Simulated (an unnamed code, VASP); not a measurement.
# HfS2 in two plane-wave programs, part 2 of 2

Aim: how closely do two programs agree when they are given the same cell, functional and k mesh? The cell is taken from a series of runs on this material, whose earlier steps may have relaxed, scaled, displaced or heated it; both programs get it as it stands.

VASP 6.6.1 and the unnamed code.

So far: Starting point; the unnamed code: zone-centre phonons, PBE with D3(BJ).

### Step 3. VASP: zone-centre phonons, PBE with D3(BJ)

Level of this step: PBE with D3(BJ); plane waves and PAW (S, Hf_pv) (VASP).

The same cell, functional and mesh now go to VASP, with its own data sets.

Lines of VASP's logs that name or quote its potential files are left out.

INCAR

```
SYSTEM = HfS2
PREC = Accurate
ENCUT = 500
EDIFF = 1E-08
NELM = 120
ISMEAR = 0
SIGMA = 0.01
LREAL = .FALSE.
ALGO = Normal
GGA = PE
IVDW = 12
NBANDS = 17
LASPH = .TRUE.
LORBIT = 11
LWAVE = .FALSE.
LCHARG = .FALSE.
ISIF = 2
IBRION = 6
NFREE = 2
POTIM = 0.015
NSW = 1
GGA_COMPAT = .FALSE.
EFERMI = MIDGAP
KPAR = 2
```

POSCAR

```
HfS2
1.0
    3.6056768434      0.0000000000      0.0000000000
   -1.8028384217      3.1226077443      0.0000000000
    0.0000000000      0.0000000000      5.7681146342
S Hf
2 1
Direct
    0.6666666667      0.3333333333      0.7474810660
    0.3333333333      0.6666666667      0.2525189340
    0.0000000000      0.0000000000      0.0000000000
```

KPOINTS

```
Automatic mesh
0
Gamma
12 12 8
0 0 0
```

Potentials, in the order of the species: S and Hf_pv (PBE family, release 64).

Launch:

```
mpirun -np 2 vasp_std
```

Numbers of over 12 decimals in the logs are rounded to 6 here.

Output:

```text
[banner, memory and clock lines left out]
running    2 mpi-ranks, on    1 nodes
 distrk:  each k-point on    1 cores,    2 groups
 distr:  one band on    1 cores,    1 groups

 POSCAR found type information on POSCAR S Hf
 POSCAR found :  2 types and       3 ions
 LDA part: xc-table for (Slater+PW92), standard interpolation
 POSCAR, INCAR and KPOINTS ok, starting setup
 FFT: planning ... GRIDC
 FFT: planning ... GRID_SOFT
 FFT: planning ... GRID
 WAVECAR not read
 entering main loop
       N       E                     dE             d eps       ncg     rms          rms(c)
DAV:   1     0.907857393162E+02    0.90786E+02   -0.10853E+04  4462   0.112E+03
DAV:   2    -0.194457818376E+02   -0.11023E+03   -0.10740E+03  5862   0.241E+02
DAV:   3    -0.245715283334E+02   -0.51257E+01   -0.51126E+01  5890   0.456E+01
DAV:   4    -0.246317433390E+02   -0.60215E-01   -0.60183E-01  6285   0.575E+00
DAV:   5    -0.246329123074E+02   -0.11690E-02   -0.11688E-02  6164   0.742E-01    0.499E+01
DAV:   6    -0.229614264931E+02    0.16715E+01   -0.46827E+00  5170   0.105E+01    0.371E+01
DAV:   7    -0.229209465811E+02    0.40480E-01   -0.16370E+00  6046   0.744E+00    0.342E+00
DAV:   8    -0.228680245751E+02    0.52922E-01   -0.24130E-01  5385   0.286E+00    0.181E+00
DAV:   9    -0.228644018786E+02    0.36227E-02   -0.28205E-02  5964   0.992E-01    0.665E-01
DAV:  10    -0.228645426612E+02   -0.14078E-03   -0.30498E-03  5571   0.299E-01    0.344E-01
DAV:  11    -0.228646064899E+02   -0.63829E-04   -0.15857E-04  5939   0.858E-02    0.206E-01
DAV:  12    -0.228645971848E+02    0.93051E-05   -0.41133E-05  5592   0.346E-02    0.285E-02
DAV:  13    -0.228645989122E+02   -0.17274E-05   -0.52207E-06  5952   0.135E-02    0.425E-03
DAV:  14    -0.228645990986E+02   -0.18646E-06   -0.50662E-07  5805   0.427E-03    0.401E-03
DAV:  15    -0.228645991374E+02   -0.38765E-07   -0.29221E-08  6118   0.928E-04    0.167E-03
DAV:  16    -0.228645991666E+02   -0.29183E-07   -0.23064E-08  4896   0.848E-04    0.626E-04
DAV:  17    -0.228645991542E+02    0.12358E-07   -0.67759E-10  3248   0.151E-04    0.741E-04
DAV:  18    -0.228645991517E+02    0.25318E-08   -0.24487E-10  2718   0.876E-05
   1 F= -.23887050E+02 E0= -.23887050E+02  d E =0.000000E+00
[... from here on, the cycles between the ionic steps are left out ...]
   2 F= -.23886506E+02 E0= -.23886506E+02  d E =0.000000E+00
   3 F= -.23886506E+02 E0= -.23886506E+02  d E =0.000000E+00
   4 F= -.23886891E+02 E0= -.23886891E+02  d E =0.000000E+00
   5 F= -.23884850E+02 E0= -.23884850E+02  d E =0.000000E+00
   6 F= -.23886616E+02 E0= -.23886616E+02  d E =0.000000E+00
   7 F= -.23886616E+02 E0= -.23886616E+02  d E =0.000000E+00
   8 F= -.23885236E+02 E0= -.23885236E+02  d E =0.000000E+00
 Finite differences progress:
  Degree of freedom:   4/  4
  Displacement:        1/  2
  Total:               7/  8
 bond charge predicted
       N       E                     dE             d eps       ncg     rms          rms(c)
DAV:   1    -0.228500560946E+02    0.12727E-01   -0.25968E+00  4464   0.125E+01    0.965E-01
DAV:   2    -0.228628571950E+02   -0.12801E-01   -0.15019E-01  5424   0.267E+00    0.425E-01
DAV:   3    -0.228628868161E+02   -0.29621E-04   -0.22237E-03  5874   0.391E-01    0.239E-01
DAV:   4    -0.228627924423E+02    0.94374E-04   -0.31827E-04  6255   0.104E-01    0.133E-01
DAV:   5    -0.228627808987E+02    0.11544E-04   -0.10441E-04  5601   0.723E-02    0.688E-02
DAV:   6    -0.228627825856E+02   -0.16870E-05   -0.89423E-06  6120   0.213E-02    0.391E-02
DAV:   7    -0.228627836035E+02   -0.10179E-05   -0.10058E-05  4837   0.163E-02    0.172E-02
DAV:   8    -0.228627831970E+02    0.40646E-06   -0.14628E-06  4902   0.685E-03    0.806E-03
DAV:   9    -0.228627832111E+02   -0.14009E-07   -0.34674E-07  5604   0.308E-03    0.272E-03
DAV:  10    -0.228627832193E+02   -0.82209E-08   -0.10811E-08  3773   0.683E-04
   9 F= -.23885236E+02 E0= -.23885236E+02  d E =0.000000E+00
 Finite differences progress:
  Degree of freedom:   4/  4
  Displacement:        2/  2
  Total:               8/  8
```

Hardware: 2 MPI ranks of Intel Xeon Platinum 8375C at 2.90GHz (Ice Lake), shared host.

Parts of OUTCAR (step 3):

```text
ion  position               nearest neighbor table
   1  0.667  0.333  0.747-   3 2.54   3 2.54   3 2.54
   2  0.333  0.667  0.253-   3 2.54   3 2.54   3 2.54
   3  0.000  0.000  0.000-   1 2.54   2 2.54   1 2.54   2 2.54   1 2.54   2 2.54

  LATTYP: Found a hexagonal cell.
 ALAT       =     3.6056768434
 C/A-ratio  =     1.5997314470

 Subroutine GETGRP returns: Found 12 space group operations
 (whereof 12 operations were pure point group operations)

The static configuration has the point symmetry D_3d.

 Found    131 irreducible k-points:

   k-points           NKPTS =    131   k-points in BZ     NKDIM =    131   number of bands    NBANDS=     17

   dimension x,y,z NGX =    28 NGY =   28 NGZ =   42
   dimension x,y,z NGXF=    56 NGYF=   56 NGZF=   84

   ENCUT  =  500.0 eV  36.75 Ry    6.06 a.u.   6.57  6.57 10.52*2*pi/ulx,y,z

   NELECT =      22.0000    total number of electrons

 k-points in reciprocal lattice and weights: Automatic mesh
   0.00000000  0.00000000  0.00000000       0.001
   0.08333333  0.00000000  0.00000000       0.005
   0.16666667  0.00000000  0.00000000       0.005
   0.25000000  0.00000000  0.00000000       0.005
   0.33333333  0.00000000  0.00000000       0.005
   0.41666667  0.00000000  0.00000000       0.005
   0.50000000  0.00000000  0.00000000       0.003
   0.08333333  0.08333333  0.00000000       0.005
   0.16666667  0.08333333  0.00000000       0.010
[...]
0.33333333  0.25000000  0.50000000       0.010
   0.33333333  0.33333333  0.50000000       0.002

 Edisp (eV)   -1.02245

 average (electrostatic) potential at core
       1 -86.9634       2 -86.8941       3 -38.9094

 E-fermi :   4.1518

 k-point     1 :       0.0000    0.0000    0.0000
  band No.  band energies     occupation
    ...
      7       0.8431      2.00000
      8       0.8431      2.00000
      9       3.5453      2.00000
     10       3.5453      2.00000
     11       3.7135      2.00000
     12       5.5935      0.00000
     13       5.5935      0.00000
     14       6.1385      0.00000
     15       8.9040      0.00000
     16       8.9040      0.00000
    ...

 k-point     2 :       0.0833    0.0000    0.0000
  band No.  band energies     occupation
    ...
      7       0.7455      2.00000
      8       0.8860      2.00000
      9       3.0030      2.00000
     10       3.3332      2.00000
     11       3.7037      2.00000
     12       5.6141      0.00000
     13       5.8408      0.00000
     14       6.2641      0.00000
     15       8.6239      0.00000
     16       8.9003      0.00000
    ...

 k-point     3 :       0.1667    0.0000    0.0000
  band No.  band energies     occupation
    ...
      7       0.5438      2.00000
      8       0.9944      2.00000
      9       1.9281      2.00000
     10       2.9217      2.00000
     11       3.5339      2.00000
     12       5.4391      0.00000
     13       6.3357      0.00000
     14       6.6039      0.00000
     15       8.6795      0.00000
     16       8.9750      0.00000
    ...

 Edisp (eV)   -1.02245

  Total      -0.25232    -0.25232    -0.21754     0.00000     0.00000     0.00000
  in kB      -6.22482    -6.22482    -5.36684     0.00000     0.00000     0.00000
  external pressure =       -5.94 kB  Pullay stress =        0.00 kB

  energy-cutoff  :      500.00
  volume of cell :       64.94
      direct lattice vectors                 reciprocal lattice vectors
     3.605676843  0.000000000  0.000000000     0.277340439  0.160122577  0.000000000
    -1.802838422  3.122607744  0.000000000     0.000000000  0.320245155  0.000000000
     0.000000000  0.000000000  5.768114634     0.000000000  0.000000000  0.173366873

 POSITION                                       TOTAL-FORCE (eV/Angst)
 -----------------------------------------------------------------------------------
      1.80284      1.04087      4.31156         0.000000      0.000000     -0.053855
     -0.00000      2.08174      1.45656         0.000000     -0.000000     -0.188092
      0.00000      0.00000     -0.01500        -0.000000      0.000000      0.241948
 -----------------------------------------------------------------------------------
    total drift:                                0.000001      0.000000      0.000179

  FREE ENERGIE OF THE ION-ELECTRON SYSTEM (eV)
  ---------------------------------------------------
  free  energy   TOTEN  =       -23.8852360622 eV

  energy  without entropy=      -23.8852360622  energy(sigma->0) =      -23.88523606

 Eigenvectors and eigenvalues of the dynamical matrix
 ----------------------------------------------------

   1 f  =    9.924649 THz    62.358411 2PiTHz  331.050668 cm-1    41.045033 meV
             X         Y         Z           dx          dy          dz
      1.802838  1.040869  4.311556     0.000000    0.000000    0.707107
     -0.000000  2.081738  1.456558     0.000000    0.000000   -0.707107
      0.000000  0.000000  0.000000     0.000000    0.000000    0.000000

   2 f  =    9.137841 THz    57.414750 2PiTHz  304.805576 cm-1    37.791058 meV
             X         Y         Z           dx          dy          dz
      1.802838  1.040869  4.311556     0.000000   -0.000000    0.606442
     -0.000000  2.081738  1.456558     0.000000   -0.000000    0.606442
      0.000000  0.000000  0.000000     0.000000    0.000000   -0.514253

   3 f  =    7.683543 THz    48.277127 2PiTHz  256.295419 cm-1    31.776568 meV
             X         Y         Z           dx          dy          dz
      1.802838  1.040869  4.311556    -0.000001   -0.707107    0.000000
     -0.000000  2.081738  1.456558     0.000001    0.707107   -0.000000
      0.000000  0.000000  0.000000    -0.000000   -0.000000    0.000000

   4 f  =    7.683543 THz    48.277127 2PiTHz  256.295419 cm-1    31.776568 meV
             X         Y         Z           dx          dy          dz
      1.802838  1.040869  4.311556    -0.707107    0.000001    0.000000
     -0.000000  2.081738  1.456558     0.707107   -0.000001   -0.000000
      0.000000  0.000000  0.000000     0.000000    0.000000    0.000000

   5 f  =    4.469592 THz    28.083277 2PiTHz  149.089555 cm-1    18.484741 meV
             X         Y         Z           dx          dy          dz
      1.802838  1.040869  4.311556     0.000000   -0.606323    0.000000
     -0.000000  2.081738  1.456558     0.000000   -0.606323    0.000000
      0.000000  0.000000  0.000000     0.000000    0.514534    0.000000

   6 f  =    4.469592 THz    28.083277 2PiTHz  149.089555 cm-1    18.484741 meV
             X         Y         Z           dx          dy          dz
      1.802838  1.040869  4.311556    -0.606323   -0.000000    0.000000
     -0.000000  2.081738  1.456558    -0.606323   -0.000000   -0.000000
      0.000000  0.000000  0.000000     0.514534    0.000000   -0.000000

   7 f/i=    0.001319 THz     0.008290 2PiTHz    0.044012 cm-1     0.005457 meV
             X         Y         Z           dx          dy          dz
      1.802838  1.040869  4.311556    -0.000000    0.000000    0.363632
     -0.000000  2.081738  1.456558    -0.000000    0.000000    0.363632
      0.000000  0.000000  0.000000    -0.000000    0.000000    0.857638

   8 f/i=    0.002108 THz     0.013245 2PiTHz    0.070314 cm-1     0.008718 meV
             X         Y         Z           dx          dy          dz
      1.802838  1.040869  4.311556    -0.363504    0.015399   -0.000000
     -0.000000  2.081738  1.456558    -0.363504    0.015399   -0.000000
      0.000000  0.000000  0.000000    -0.856702    0.036293   -0.000000

   9 f/i=    0.002108 THz     0.013245 2PiTHz    0.070314 cm-1     0.008718 meV
             X         Y         Z           dx          dy          dz
      1.802838  1.040869  4.311556     0.015399    0.363504   -0.000000
     -0.000000  2.081738  1.456558     0.015399    0.363504   -0.000000
      0.000000  0.000000  0.000000     0.036293    0.856702   -0.000000

 ELASTIC MODULI CONTR FROM IONIC RELAXATION (kBar)
 Direction    XX          YY          ZZ          XY          YZ          ZX
 --------------------------------------------------------------------------------
 XX        -461.0622   -302.9665   -620.4115      0.0000    240.4881     -0.0000
 YY        -302.9665   -461.0622   -620.4115     -0.0000   -240.4881      0.0000
 ZZ        -620.4115   -620.4115  -1007.5811     -0.0000     -0.0000      0.0000
 XY           0.0000     -0.0000     -0.0000    -79.0478     -0.0000    240.4880
 YZ         240.4881   -240.4881     -0.0000     -0.0000   -731.6396      0.0000
 ZX          -0.0000      0.0000      0.0000    240.4880      0.0000   -731.6394
 --------------------------------------------------------------------------------

 total charge
# of ion       s       p       d       tot
------------------------------------------
    1        1.343   2.429   0.000   3.772
    2        1.343   2.429   0.000   3.772
    3        0.312   6.532   1.449   8.293
--------------------------------------------------
tot          2.998  11.390   1.449  15.837

[... 3 further parts left out ...]
```

Levels, forces or a CONTCAR printed for this step are those of its last displaced cell, not of the structure at rest.

### Step 4. Differences

Known differences besides the potentials themselves: fixed occupations in the unnamed code, narrow Gaussian smearing in VASP; the data sets hold 38 valence electrons in the unnamed code (on its PAW soft_1 files) and 22 in VASP; the cutoff is 420 eV in the unnamed code and 500 eV in VASP; the unnamed code takes the dispersion share of the force constants at frozen C6 weights, VASP differentiates the full forces; VASP uses finite displacements, the unnamed code perturbation theory. Total energies have different zeros and are not compared.

The two programs side by side:

```tsv
quantity	unnamed code	VASP	difference
optical mode 1 to 2 (cm⁻¹)	151.2	149.1	+1.42 %
optical mode 3 to 4 (cm⁻¹)	257.2	256.3	+0.35 %
optical mode 5 (cm⁻¹)	304.5	304.8	-0.11 %
optical mode 6 (cm⁻¹)	331.0	331.1	-0.01 %
```

Modes are paired by rising frequency, not by their patterns, so a pair may set unlike modes beside each other; they are those without the splitting of longitudinal modes.

### Step 5. What came out

- r.m.s. difference of the optical zone-centre modes, each program's sorted by frequency (zone-centre phonons, PBE with D3(BJ)): 1.3 cm⁻¹
- difference in optical mode 1 to 2 (zone-centre phonons, PBE with D3(BJ)): +1.4 %

**Reading.** The r.m.s. difference of the optical zone-centre modes, each program's sorted by frequency is 1.3 cm⁻¹ (zone-centre phonons, PBE with D3(BJ)). The data sets hold unlike numbers of valence electrons (38 in the unnamed code and 22 in VASP), so part of the differences may come from the potentials. Among the rows given in per cent, the largest difference of the zone-centre phonons, PBE with D3(BJ) pair is in optical mode 1 to 2, +1.4 %. How closely two codes agree says nothing of how well the functional describes the real material.

[Lines on the potential files, build, host, timing and source positions are cut from VASP's logs without a mark.]

[Logs are printed without paths, hosts, clocks, repeated set-up lines and the standing remarks that a program may print on its own settings, such as how far it seeks lower states.]

[Hosts, paths, dates, database ids (printed as entryN), source tags and the programs' standing remarks are cut or masked in the printed files.]

[VASP runs that did not converge can be left out without a line of their own.]
